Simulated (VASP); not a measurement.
# Cu2As (P4/nmm) in VASP: single point with r2SCAN

Aim: the single point of Cu2As with r2SCAN.

All numbers are computed with VASP 6.6.1; they aren't measurements. Logs are shortened: lines on timing, memory, paths and dates and some standing lists are left out, and cuts for length are marked.

**1. The cell of the first run**

It takes space group P4/nmm (No. 129, tetragonal). Conventional cell: a = 3.779 Å, b = 3.779 Å, c = 5.873 Å, α = 90.00°, β = 90.00°, γ = 90.00°. Within 3.3 Å of Cu (site symmetry -4m2) lie 4 As at 2.53 Å and 8 Cu at 2.59 to 2.67 Å. Within 3.2 Å of Cu (site symmetry 4mm) lie 5 As at 2.42 to 2.67 Å and 4 Cu at 2.59 Å. Within 3.2 Å of As (site symmetry 4mm) lie 9 Cu at 2.42 to 2.67 Å.

**2. Single point, r2SCAN**

Input file POSCAR:

```
Cu2As
1.0
    3.7791144739      0.0000000000      0.0000000000
    0.0000000000      3.7791144739      0.0000000000
    0.0000000000      0.0000000000      5.8733939653
Cu As
4 2
Direct
    0.0000000000      0.0000000000      0.0000000000
    0.5000000000      0.5000000000      0.0000000000
    0.0000000000      0.5000000000      0.3012143116
    0.5000000000      0.0000000000      0.6987856884
    0.0000000000      0.5000000000      0.7140707222
    0.5000000000      0.0000000000      0.2859292778
```

Input file INCAR.step1:

```
PREC = Accurate
ENCUT = 520
ISMEAR = 0
SIGMA = 0.1
LREAL = False
LASPH = True
NELM = 80
NBANDS = 36
GGA = PE
ALGO = Normal
EDIFF = 1E-4
LWAVE = True
LCHARG = False
```

Input file INCAR.step2:

```
PREC = Accurate
ENCUT = 520
EDIFF = 1E-6
ISMEAR = 0
SIGMA = 0.1
LREAL = False
LASPH = True
NELM = 80
ALGO = Normal
ISIF = 2
LWAVE = False
LCHARG = True
METAGGA = R2SCAN
LMIXTAU = True
LELF = True
LVHAR = True
NBANDS = 36
ISTART = 1
```

Input file KPOINTS:

```
regular mesh
0
Gamma
  10 10 6
```

Potentials or basis: VASP PAW PBE potentials, release 64 (Cu, As).

Command:

```console
cat potpaw_PBE.64/Cu/POTCAR potpaw_PBE.64/As/POTCAR > POTCAR
cp INCAR.step1 INCAR
mpirun -np 1 vasp_std > vasp.out
cp INCAR.step2 INCAR
mpirun -np 1 vasp_std > vasp.out
```

OUTCAR:

```text
PREC = Accurate
   ENCUT = 520
   EDIFF = 1E-6
   ISMEAR = 0
   LREAL = False
   LASPH = True
   NELM = 80
   ISIF = 2
   METAGGA = R2SCAN
   ISTART = 1

 ion  position               nearest neighbor table
   1  0.000  0.000  0.000-   5 2.53   6 2.53   5 2.53   6 2.53   3 2.59   3 2.59   4 2.59   4 2.59
                             2 2.67   2 2.67   2 2.67   2 2.67
   2  0.500  0.500  0.000-   5 2.53   6 2.53   6 2.53   5 2.53   4 2.59   3 2.59   3 2.59   4 2.59
                             1 2.67   1 2.67   1 2.67   1 2.67
   3  0.000  0.500  0.301-   5 2.42   2 2.59   1 2.59   1 2.59   2 2.59   6 2.67   6 2.67   6 2.67
                             6 2.67
   4  0.500  0.000  0.699-   6 2.42   2 2.59   1 2.59   2 2.59   1 2.59   5 2.67   5 2.67   5 2.67
                             5 2.67
   5  0.000  0.500  0.714-   3 2.42   2 2.53   1 2.53   1 2.53   2 2.53   4 2.67   4 2.67   4 2.67
                             4 2.67
   6  0.500  0.000  0.286-   4 2.42   2 2.53   1 2.53   2 2.53   1 2.53   3 2.67   3 2.67   3 2.67
                             3 2.67

  LATTYP: Found a simple tetragonal cell.
 ALAT       =     3.7791144739
 C/A-ratio  =     1.5541720172

  Lattice vectors:

 A1 = (   3.7791144739,   0.0000000000,   0.0000000000)
 A2 = (   0.0000000000,   3.7791144739,   0.0000000000)
 A3 = (   0.0000000000,   0.0000000000,   5.8733939653)

Analysis of symmetry for initial positions (statically):
=====================================================================
 Subroutine PRICEL returns:
 Original cell was already a primitive cell.

 Routine SETGRP: Setting up the symmetry group for a
 simple tetragonal supercell.

 Subroutine GETGRP returns: Found 16 space group operations
 (whereof  8 operations were pure point group operations)
 out of a pool of 16 trial point group operations.

The static configuration has the point symmetry D_2d.
 The point group associated with its full space group is D_4h.

Analysis of symmetry for dynamics (positions and initial velocities):
=====================================================================
 Subroutine PRICEL returns:
 Original cell was already a primitive cell.

 Routine SETGRP: Setting up the symmetry group for a
 simple tetragonal supercell.

 Subroutine GETGRP returns: Found 16 space group operations
 (whereof  8 operations were pure point group operations)
 out of a pool of 16 trial point group operations.

The dynamic configuration has the point symmetry D_2d.
 The point group associated with its full space group is D_4h.

 Subroutine INISYM returns: Found 16 space group operations
 (whereof  8 operations are pure point group operations),
 and found     1 'primitive' translations

----------------------------------------------------------------------------------------

                                     Primitive cell

  volume of cell :      83.8821

  direct lattice vectors                    reciprocal lattice vectors
     3.779114474  0.000000000  0.000000000     0.264612254  0.000000000  0.000000000
     0.000000000  3.779114474  0.000000000     0.000000000  0.264612254  0.000000000
     0.000000000  0.000000000  5.873393965     0.000000000  0.000000000  0.170259309

  length of vectors
     3.779114474  3.779114474  5.873393965     0.264612254  0.264612254  0.170259309

  position of ions in fractional coordinates (direct lattice)
     0.000000000  0.000000000  0.000000000
     0.500000000  0.500000000  0.000000000
     0.000000000  0.500000000  0.301214312
     0.500000000  0.000000000  0.698785688
     0.000000000  0.500000000  0.714070722
     0.500000000  0.000000000  0.285929278

  ion indices of the primitive-cell ions
   primitive index   ion index
                 1           1
                 2           2
                 3           3
                 4           4
                 5           5
                 6           6

----------------------------------------------------------------------------------------

 KPOINTS: regular mesh

Automatic generation of k-mesh.
 Grid dimensions read from file:
 generate k-points for:   10   10    6

 Generating k-lattice:

  Cartesian coordinates                     Fractional coordinates (reciprocal lattice)
     0.026461225  0.000000000  0.000000000     0.100000000  0.000000000  0.000000000
     0.000000000  0.026461225  0.000000000     0.000000000  0.100000000  0.000000000
     0.000000000  0.000000000  0.028376552     0.000000000  0.000000000  0.166666667

  Length of vectors
     0.026461225  0.026461225  0.028376552

  Shift w.r.t. Gamma in fractional coordinates (k-lattice)
     0.000000000  0.000000000  0.000000000

 Subroutine IBZKPT returns following result:
 ===========================================

 Found     84 irreducible k-points:

 Following reciprocal coordinates:
            Coordinates               Weight
  0.000000  0.000000  0.000000      1.000000
  0.100000  0.000000  0.000000      4.000000
  0.200000  0.000000  0.000000      4.000000
  0.300000  0.000000  0.000000      4.000000
  0.400000  0.000000  0.000000      4.000000
  0.500000  0.000000  0.000000      2.000000
[... 16 lines left out ...]
  0.100000  0.000000  0.166667      8.000000
  0.200000  0.000000  0.166667      8.000000
 [... further k-points ...]
   k-points           NKPTS =     84   k-points in BZ     NKDIM =     84   number of bands    NBANDS=     36
   number of dos      NEDOS =    301   number of ions     NIONS =      6
   total plane-waves  NPLWV =  37632
   dimension x,y,z NGX =    28 NGY =   28 NGZ =   48
   dimension x,y,z NGXF=    56 NGYF=   56 NGZF=   96
   ions per type =               4   2
   NGX,Y,Z   is equivalent  to a cutoff of  12.32, 12.32, 13.59 a.u.
   NGXF,Y,Z  is equivalent  to a cutoff of  24.63, 24.63, 27.17 a.u.
 SYSTEM =  unknown system
   PREC   = accura    normal or accurate (medium, high low for compatibility)
   ISTART =      1    job   : 0-new  1-cont  2-samecut
   ICHARG =      0    charge: 1-file 2-atom 10-const
   ISPIN  =      1    spin polarized calculation?
   LNONCOLLINEAR =      F non collinear calculations
   LSORBIT =      F    spin-orbit coupling
   LASPH  =      T    aspherical Exc in radial PAW
   ENCUT  =  520.0 eV  38.22 Ry    6.18 a.u.   7.03  7.03 10.92*2*pi/ulx,y,z
   NELM   =     80;   NELMIN=  2; NELMDL=  0     # of ELM steps
   EDIFF  = 0.1E-05   stopping-criterion for ELM
   LREAL  =      F    real-space projection
   EDIFFG = 0.1E-04   stopping-criterion for IOM
   NSW    =      0    number of steps for IOM
   IBRION =     -1    ionic relax: 0-MD 1-quasi-New 2-CG
   NFREE  =      0    steps in history (QN), initial steepest desc. (CG)
   ISIF   =      2    stress and relaxation
   ISYM   =      2    0-nonsym 1-usesym 2-fastsym
   POTIM  = 0.5000    time-step for ionic-motion
   TEBEG  =    0.0;   TEEND  =   0.0 temperature during run
   PSTRESS=    0.0 pullay stress
   NELECT =      54.0000    total number of electrons
   NUPDOWN=      -1.0000    fix difference up-down
   EMIN   =  10.00;   EMAX   =-10.00  energy-range for DOS
   EFERMI =   0.00;   METHOD = LEGACY
   ISMEAR =     0;   SIGMA  =   0.10  broadening in eV -4-tet -1-fermi 0-gaus
   EFERMI_NEDOS =   21; number of points for ismear=-14 and -15
   IALGO  =     38    algorithm
   IMIX   =      4    mixing-type and parameters
     AMIX     =   0.40;   BMIX     =  1.00
     AMIX_MAG =   1.60;   BMIX_MAG =  1.00
  volume/ion in A,a.u.               =      13.98        94.34
  Fermi-wavevector in a.u.,A,eV,Ry     =   1.413567  2.671254 27.186769  1.998171
  Thomas-Fermi vector in A             =   2.535199
   LORBIT       =      0    0 simple, 1 ext, 2 COOP (PROOUT), +10 PAW based schemes
   METAGGA = R2SCAN    functional components
   LHFCALC =     F    Hartree Fock is set to
   AEXX    =    0.0000 exact exchange contribution
   IVDW    =     0    specifies the selected vdW correction
   LEPSILON=     F    determine dielectric tensor
   LRPA    =     F    only Hartree local field effects (RPA)
 non-spin polarized calculation
 Gauss-broadening in eV      SIGMA  =   0.10
  energy-cutoff  :      520.00
  volume of cell :       83.88
 maximum number of plane-waves:      2284
   NGX = 15   NGY = 15   NGZ = 21

 number of electron      53.9999965 magnetization

 Free energy of the ion-electron system (eV)
  ---------------------------------------------------
  ext. energy  EPLUGINS =         0.00000000
  ---------------------------------------------------
  free energy    TOTEN  =       -72.70640353 eV

  energy without entropy =      -72.69859285  energy(sigma->0) =      -72.70249819

 E-fermi :   7.2537     XC(G=0): -12.6187

 val. band max:        7.2495984595   @ k =   0.1000   0.1000   0.0000
 cond. band min:       7.3143159454   @ k =   0.3000   0.3000   0.3333
 fundamental gap:      0.0647174859
 Fermi energy:         7.2536700372

 k-point     1 :       0.0000    0.0000    0.0000
  band No.  band energies     occupation
      1      -6.7135      2.00000
      2      -4.6961      2.00000
      3       0.0443      2.00000
      4       2.1796      2.00000
      5       2.3451      2.00000
      6       2.3451      2.00000
[... 28 lines left out ...]
     35      15.1885      0.00000
     36      16.8618      0.00000

 k-point     2 :       0.1000    0.0000    0.0000
  band No.  band energies     occupation
      1      -6.6263      2.00000
      2      -4.6622      2.00000
      3       0.1364      2.00000
      4       2.1807      2.00000
      5       2.2563      2.00000
      6       2.3454      2.00000
[... 28 lines left out ...]
     35      15.5144      0.00000
     36      16.4184      0.00000

 k-point     3 :       0.2000    0.0000    0.0000
  band No.  band energies     occupation
      1      -6.3716      2.00000
      2      -4.5849      2.00000
      3       0.4064      2.00000
      4       1.8036      2.00000
      5       1.9710      2.00000
      6       2.3504      2.00000
[... 28 lines left out ...]
     35      14.9913      0.00000
     36      16.0389      0.00000

 k-point     4 :       0.3000    0.0000    0.0000
  band No.  band energies     occupation
      1      -5.9737      2.00000
      2      -4.5437      2.00000
      3       0.8319      2.00000
      4       1.0105      2.00000
      5       1.4817      2.00000
      6       2.3704      2.00000
[... 28 lines left out ...]
     35      14.8343      0.00000
     36      15.6041      0.00000

 k-point     5 :       0.4000    0.0000    0.0000
  band No.  band energies     occupation
      1      -5.4844      2.00000
      2      -4.6604      2.00000
      3       0.5216      2.00000
      4       0.9097      2.00000
      5       1.3817      2.00000
      6       2.4200      2.00000
[... 655 lines left out ...]
 k-point    22 :       0.0000    0.0000    0.1667
  band No.  band energies     occupation
      1      -6.6144      2.00000
      2      -4.8925      2.00000
      3       0.1989      2.00000
      4       2.0672      2.00000
      5       2.3484      2.00000
      6       2.3484      2.00000
[... 28 lines left out ...]
     35      13.5217      0.00000
     36      17.4060      0.00000

 k-point    23 :       0.1000    0.0000    0.1667
  band No.  band energies     occupation
      1      -6.5286      2.00000
      2      -4.8493      2.00000
      3       0.2630      2.00000
      4       2.0694      2.00000
      5       2.2504      2.00000
      6       2.3487      2.00000
[... 28 lines left out ...]
     35      14.1930      0.00000
     36      16.6576      0.00000

 k-point    24 :       0.2000    0.0000    0.1667
  band No.  band energies     occupation
      1      -6.2784      2.00000
      2      -4.7424      2.00000
      3       0.4112      2.00000
      4       1.8361      2.00000
      5       1.9399      2.00000
      6       2.3534      2.00000
[... 28 lines left out ...]
     35      15.1059      0.00000
     36      15.4067      0.00000

 [... further k-points ...]
[... 5 lines left out ...]
  --------------------------------------------------------------------------------------
  -------------------------------------------------------------------------------------
  Total        0.0628820      0.0628820      0.1637802      0.0000000      0.0000000      0.0000000
  in kB        1.2010681      1.2010681      3.1282591      0.0000000      0.0000000      0.0000000
  external PRESSURE =       1.8434651 kB  Pullay stress =       0.0000000 kB

 VOLUME and BASIS-vectors are now :
 -----------------------------------------------------------------------------
  energy-cutoff  :      520.00
  volume of cell :       83.88
      direct lattice vectors                 reciprocal lattice vectors
     3.779114474  0.000000000  0.000000000     0.264612254  0.000000000  0.000000000
     0.000000000  3.779114474  0.000000000     0.000000000  0.264612254  0.000000000
     0.000000000  0.000000000  5.873393965     0.000000000  0.000000000  0.170259309

 POSITION                                       TOTAL-FORCE (eV/Angst)
 -----------------------------------------------------------------------------------
      0.00000      0.00000      0.00000        -0.000000     -0.000000      0.000000
      1.88956      1.88956      0.00000        -0.000000      0.000000      0.000000
      0.00000      1.88956      1.76915         0.000000     -0.000000      0.025911
      1.88956      0.00000      4.10424        -0.000000     -0.000000     -0.025911
      0.00000      1.88956      4.19402        -0.000000      0.000000     -0.009920
      1.88956      0.00000      1.67938        -0.000000     -0.000000      0.009920
 -----------------------------------------------------------------------------------
    total drift:                                0.000000      0.000000      0.000000

  FREE ENERGIE OF THE ION-ELECTRON SYSTEM (eV)
  ---------------------------------------------------
  free  energy   TOTEN  =       -72.7064035270 eV

  energy  without entropy=      -72.6985928480  energy(sigma->0) =      -72.70249819
```

It took 19 min on 1 thread of Intel Xeon 8259CL, shared host; peak memory 0.33 GiB.

What came out:

```
Free energy            : -72.7064 eV
Pressure               : 0.2 GPa
Largest force          : 0.026 eV/Å
Band gap on the k mesh : zero (bands 27 and 28 overlap by 3.44 eV)
```

Forces on the atoms (eV/Å):
```
Cu   0.000  0.000  0.000
Cu   0.000  0.000  0.000
Cu   0.000  0.000  0.026
Cu   0.000  0.000 -0.026
As   0.000  0.000 -0.010
As   0.000  0.000  0.010
```

Caveat: the PAW data sets were made with another functional, which shifts forces and pressure a little.

The gap in the log of VASP goes by the Fermi energy; the results here count the filled bands.